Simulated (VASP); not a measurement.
# NbRu (P4/mmm) in VASP: single point with PBEsol+D3(BJ)

Aim: the single point of NbRu with PBEsol+D3(BJ).

All numbers are computed with VASP 6.6.1; they aren't measurements. Logs are shortened: lines on timing, memory, paths and dates and some standing lists are left out, and cuts for length are marked.

### Step 1. The cell of the first run

It takes space group P4/mmm (No. 123, tetragonal). The conventional cell has a = 3.000 Å, b = 3.000 Å, c = 3.380 Å, α = 90.00°, β = 90.00°, γ = 90.00°. Within 3.6 Å of Nb (site symmetry 4/mmm) lie 8 Ru at 2.71 Å and 6 Nb at 3.00 to 3.38 Å. Within 3.6 Å of Ru (site symmetry 4/mmm) lie 8 Nb at 2.71 Å and 6 Ru at 3.00 to 3.38 Å.

### Step 2. Single point, PBEsol+D3(BJ)

File INCAR:

```
  ALGO = Normal
  EDIFF = 1E-6
  ENCUT = 500
  GGA = PS
  GGA_COMPAT = F
  ISIF = 2
  ISMEAR = 1
  IVDW = 12
  LASPH = T
  LCHARG = F
  LREAL = F
  LWAVE = F
  NBANDS = 20
  NELM = 120
  PREC = Accurate
  SIGMA = 0.3
```

File KPOINTS:

```
k-points
0
Gamma
  5 5 4
```

File POSCAR:

```
NbRu
1.0
    3.0000000000      0.0000000000      0.0000000000
    0.0000000000      3.0000000000      0.0000000000
    0.0000000000      0.0000000000      3.3800000000
Nb Ru
1 1
Direct
    0.0000000000      0.0000000000      0.0000000000
    0.5000000000      0.5000000000      0.5000000000
```

Potentials or basis: VASP PAW PBE potentials, release 64 (Nb_sv, Ru_pv).

Command:

```
$ cat potpaw_PBE.64/Nb_sv/POTCAR potpaw_PBE.64/Ru_pv/POTCAR > POTCAR
$ mpirun -np 1 vasp_std > vasp.out
```

OUTCAR:

```text
EDIFF = 1E-6
   ENCUT = 500
   GGA = PS
   ISIF = 2
   ISMEAR = 1
   IVDW = 12
   LASPH = T
   LREAL = F
   NELM = 120
   PREC = Accurate
 IVDW          = 12

 ion  position               nearest neighbor table
   1  0.000  0.000  0.000-   2 2.71   2 2.71   2 2.71   2 2.71   2 2.71   2 2.71   2 2.71   2 2.71

   2  0.500  0.500  0.500-   1 2.71   1 2.71   1 2.71   1 2.71   1 2.71   1 2.71   1 2.71   1 2.71

  LATTYP: Found a simple tetragonal cell.
 ALAT       =     3.0000000000
 C/A-ratio  =     1.1266666667

  Lattice vectors:

 A1 = (   3.0000000000,   0.0000000000,   0.0000000000)
 A2 = (   0.0000000000,   3.0000000000,   0.0000000000)
 A3 = (   0.0000000000,   0.0000000000,   3.3800000000)

Analysis of symmetry for initial positions (statically):
=====================================================================
 Subroutine PRICEL returns:
 Original cell was already a primitive cell.

 Routine SETGRP: Setting up the symmetry group for a
 simple tetragonal supercell.

 Subroutine GETGRP returns: Found 16 space group operations
 (whereof 16 operations were pure point group operations)
 out of a pool of 16 trial point group operations.

The static configuration has the point symmetry D_4h.

Analysis of symmetry for dynamics (positions and initial velocities):
=====================================================================
 Subroutine PRICEL returns:
 Original cell was already a primitive cell.

 Routine SETGRP: Setting up the symmetry group for a
 simple tetragonal supercell.

 Subroutine GETGRP returns: Found 16 space group operations
 (whereof 16 operations were pure point group operations)
 out of a pool of 16 trial point group operations.

The dynamic configuration has the point symmetry D_4h.

 Subroutine INISYM returns: Found 16 space group operations
 (whereof 16 operations are pure point group operations),
 and found     1 'primitive' translations

----------------------------------------------------------------------------------------

                                     Primitive cell

  volume of cell :      30.4200

  direct lattice vectors                    reciprocal lattice vectors
     3.000000000  0.000000000  0.000000000     0.333333333  0.000000000  0.000000000
     0.000000000  3.000000000  0.000000000     0.000000000  0.333333333  0.000000000
     0.000000000  0.000000000  3.380000000     0.000000000  0.000000000  0.295857988

  length of vectors
     3.000000000  3.000000000  3.380000000     0.333333333  0.333333333  0.295857988

  position of ions in fractional coordinates (direct lattice)
     0.000000000  0.000000000  0.000000000
     0.500000000  0.500000000  0.500000000

  ion indices of the primitive-cell ions
   primitive index   ion index
                 1           1
                 2           2

----------------------------------------------------------------------------------------

 KPOINTS: k-points

Automatic generation of k-mesh.
 Grid dimensions read from file:
 generate k-points for:    5    5    4

 Generating k-lattice:

  Cartesian coordinates                     Fractional coordinates (reciprocal lattice)
     0.066666667  0.000000000  0.000000000     0.200000000  0.000000000  0.000000000
     0.000000000  0.066666667  0.000000000     0.000000000  0.200000000  0.000000000
     0.000000000  0.000000000  0.073964497     0.000000000  0.000000000  0.250000000

  Length of vectors
     0.066666667  0.066666667  0.073964497

  Shift w.r.t. Gamma in fractional coordinates (k-lattice)
     0.000000000  0.000000000  0.000000000

 Subroutine IBZKPT returns following result:
 ===========================================

 Found     18 irreducible k-points:

 Following reciprocal coordinates:
            Coordinates               Weight
  0.000000  0.000000  0.000000      1.000000
  0.200000  0.000000  0.000000      4.000000
  0.400000  0.000000  0.000000      4.000000
  0.200000  0.200000  0.000000      4.000000
  0.400000  0.200000  0.000000      8.000000
  0.400000  0.400000  0.000000      4.000000
[... 10 lines left out ...]
  0.400000  0.200000  0.500000      8.000000
  0.400000  0.400000  0.500000      4.000000
   k-points           NKPTS =     18   k-points in BZ     NKDIM =     18   number of bands    NBANDS=     20
   number of dos      NEDOS =    301   number of ions     NIONS =      2
   total plane-waves  NPLWV =  16128
   dimension x,y,z NGX =    24 NGY =   24 NGZ =   28
   dimension x,y,z NGXF=    48 NGYF=   48 NGZF=   56
   ions per type =               1   1
   NGX,Y,Z   is equivalent  to a cutoff of  13.30, 13.30, 13.77 a.u.
   NGXF,Y,Z  is equivalent  to a cutoff of  26.60, 26.60, 27.54 a.u.
 SYSTEM =  unknown system
   PREC   = accura    normal or accurate (medium, high low for compatibility)
   ISTART =      0    job   : 0-new  1-cont  2-samecut
   ICHARG =      2    charge: 1-file 2-atom 10-const
   ISPIN  =      1    spin polarized calculation?
   LNONCOLLINEAR =      F non collinear calculations
   LSORBIT =      F    spin-orbit coupling
   LASPH  =      T    aspherical Exc in radial PAW
   ENCUT  =  500.0 eV  36.75 Ry    6.06 a.u.   5.47  5.47  6.16*2*pi/ulx,y,z
   NELM   =    120;   NELMIN=  2; NELMDL= -5     # of ELM steps
   EDIFF  = 0.1E-05   stopping-criterion for ELM
   LREAL  =      F    real-space projection
   EDIFFG = 0.1E-04   stopping-criterion for IOM
   NSW    =      0    number of steps for IOM
   IBRION =     -1    ionic relax: 0-MD 1-quasi-New 2-CG
   NFREE  =      0    steps in history (QN), initial steepest desc. (CG)
   ISIF   =      2    stress and relaxation
   ISYM   =      2    0-nonsym 1-usesym 2-fastsym
   POTIM  = 0.5000    time-step for ionic-motion
   TEBEG  =    0.0;   TEEND  =   0.0 temperature during run
   PSTRESS=    0.0 pullay stress
   NELECT =      27.0000    total number of electrons
   NUPDOWN=      -1.0000    fix difference up-down
   EMIN   =  10.00;   EMAX   =-10.00  energy-range for DOS
   EFERMI =   0.00;   METHOD = LEGACY
   ISMEAR =     1;   SIGMA  =   0.30  broadening in eV -4-tet -1-fermi 0-gaus
   EFERMI_NEDOS =   21; number of points for ismear=-14 and -15
   IALGO  =     38    algorithm
   IMIX   =      4    mixing-type and parameters
     AMIX     =   0.40;   BMIX     =  1.00
     AMIX_MAG =   1.60;   BMIX_MAG =  1.00
  volume/ion in A,a.u.               =      15.21       102.64
  Fermi-wavevector in a.u.,A,eV,Ry     =   1.573293  2.973093 33.677844  2.475252
  Thomas-Fermi vector in A             =   2.674599
   LORBIT       =      0    0 simple, 1 ext, 2 COOP (PROOUT), +10 PAW based schemes
   GGA     = PS    functional components
   LHFCALC =     F    Hartree Fock is set to
   AEXX    =    0.0000 exact exchange contribution
   IVDW    =    12    specifies the selected vdW correction
   LEPSILON=     F    determine dielectric tensor
   LRPA    =     F    only Hartree local field effects (RPA)
 non-spin polarized calculation
 Methfessel and Paxton  Order N= 1 SIGMA  =   0.30
  energy-cutoff  :      500.00
  volume of cell :       30.42
 maximum number of plane-waves:       805
 NGX is ok and might be reduce to    24
   NGX = 11   NGY = 11   NGZ = 13

 number of electron      27.0000000 magnetization

 Free energy of the ion-electron system (eV)
  ---------------------------------------------------
  ext. energy  EPLUGINS =         0.00000000
  ---------------------------------------------------
  free energy    TOTEN  =       -21.51608723 eV

  energy without entropy =      -21.52364856  energy(sigma->0) =      -21.51860767

 E-fermi :  12.8372     XC(G=0): -13.5648

 val. band max:       12.8330311047   @ k =   0.4000   0.0000   0.2500
 cond. band min:      12.9439471040   @ k =   0.4000   0.2000   0.0000
 fundamental gap:      0.1109159993
 Fermi energy:        12.8372419766

 k-point     1 :       0.0000    0.0000    0.0000
  band No.  band energies     occupation
      1     -42.3688      2.00000
      2     -29.8739      2.00000
      3     -29.8041      2.00000
      4     -29.8041      2.00000
      5     -18.3468      2.00000
      6     -18.1424      2.00000
[... 12 lines left out ...]
     19      19.8150      0.00000
     20      22.9349      0.00000

 k-point     2 :       0.2000    0.0000    0.0000
  band No.  band energies     occupation
      1     -42.3493      2.00000
      2     -29.8651      2.00000
      3     -29.8630      2.00000
      4     -29.7960      2.00000
      5     -18.3797      2.00000
      6     -18.3423      2.00000
[... 12 lines left out ...]
     19      20.7176      0.00000
     20      23.1795      0.00000

 k-point     3 :       0.4000    0.0000    0.0000
  band No.  band energies     occupation
      1     -42.3175      2.00000
      2     -29.9625      2.00000
      3     -29.8454      2.00000
      4     -29.7830      2.00000
      5     -18.7478      2.00000
      6     -18.3351      2.00000
[... 12 lines left out ...]
     19      18.5152     -0.00000
     20      23.5755      0.00000

 k-point     4 :       0.2000    0.2000    0.0000
  band No.  band energies     occupation
      1     -42.3287      2.00000
      2     -29.8676      2.00000
      3     -29.8541      2.00000
      4     -29.8534      2.00000
      5     -18.3790      2.00000
      6     -18.3315      2.00000
[... 12 lines left out ...]
     19      21.9624      0.00000
     20      23.6560      0.00000

 k-point     5 :       0.4000    0.2000    0.0000
  band No.  band energies     occupation
      1     -42.2950      2.00000
      2     -29.9643      2.00000
      3     -29.8539      2.00000
      4     -29.8378      2.00000
      5     -18.7033      2.00000
      6     -18.3154      2.00000
[... 12 lines left out ...]
     19      18.9978      0.00000
     20      23.5745      0.00000
[... 215 lines left out ...]
      6     -18.4799      2.00000
[... 12 lines left out ...]
     19      16.9955     -0.00000
     20      24.0408      0.00000

 k-point    16 :       0.2000    0.2000    0.5000
  band No.  band energies     occupation
      1     -42.3155      2.00000
      2     -29.9030      2.00000
      3     -29.8649      2.00000
      4     -29.8548      2.00000
      5     -18.5286      2.00000
      6     -18.3531      2.00000
[... 12 lines left out ...]
     19      18.0646     -0.00000
     20      23.5725      0.00000

 k-point    17 :       0.4000    0.2000    0.5000
  band No.  band energies     occupation
      1     -42.2782      2.00000
      2     -29.9750      2.00000
      3     -29.9027      2.00000
      4     -29.8454      2.00000
      5     -18.6609      2.00000
      6     -18.4761      2.00000
[... 12 lines left out ...]
     19      19.2706      0.00000
     20      23.4061      0.00000

 k-point    18 :       0.4000    0.4000    0.5000
  band No.  band energies     occupation
      1     -42.2432      2.00000
      2     -29.9561      2.00000
      3     -29.9522      2.00000
      4     -29.8842      2.00000
      5     -18.6612      2.00000
      6     -18.6508      2.00000
[... 12 lines left out ...]
     19      21.5547      0.00000
     20      22.3249      0.00000

------------------------ aborting loop because EDIFF is reached ----------------------------------------

 Edisp (eV)   -1.39100

 E8    (eV) :    -0.9705

  FORCE on cell =-STRESS in cart. coord.  units (eV):
  Direction    XX          YY          ZZ          XY          YZ          ZX
  --------------------------------------------------------------------------------------
  -------------------------------------------------------------------------------------
  Total      -0.90298    -0.90298    -0.08906     0.00000     0.00000     0.00000
  in kB     -47.55851   -47.55851    -4.69073     0.00000     0.00000     0.00000
  external pressure =      -33.27 kB  Pullay stress =        0.00 kB

 VOLUME and BASIS-vectors are now :
 -----------------------------------------------------------------------------
  energy-cutoff  :      500.00
  volume of cell :       30.42
      direct lattice vectors                 reciprocal lattice vectors
     3.000000000  0.000000000  0.000000000     0.333333333  0.000000000  0.000000000
     0.000000000  3.000000000  0.000000000     0.000000000  0.333333333  0.000000000
     0.000000000  0.000000000  3.380000000     0.000000000  0.000000000  0.295857988

 POSITION                                       TOTAL-FORCE (eV/Angst)
 -----------------------------------------------------------------------------------
      0.00000      0.00000      0.00000         0.000000      0.000000      0.000000
      1.50000      1.50000      1.69000         0.000000      0.000000      0.000000
 -----------------------------------------------------------------------------------
    total drift:                                0.000000      0.000000     -0.000000

  FREE ENERGIE OF THE ION-ELECTRON SYSTEM (eV)
  ---------------------------------------------------
  free  energy   TOTEN  =       -22.9070886992 eV

  energy  without entropy=      -22.9146500291  energy(sigma->0) =      -22.90960914
```

It took 5.7 s on 1 thread of Intel Xeon 6975P-C (Granite Rapids), shared host; peak memory 0.15 GiB.

Results:

```yaml
Free_energy: -22.9071 eV
Pressure: -3.3 GPa
Dispersion_energy_per_atom: -0.696 eV
```

Caveat: the k points lie up to 0.46 Å⁻¹ apart; three body term missing; the PAW data sets were made with another functional, which shifts forces and pressure a little; pairwise dispersion overbinds metals, which lowers pressure and volume.
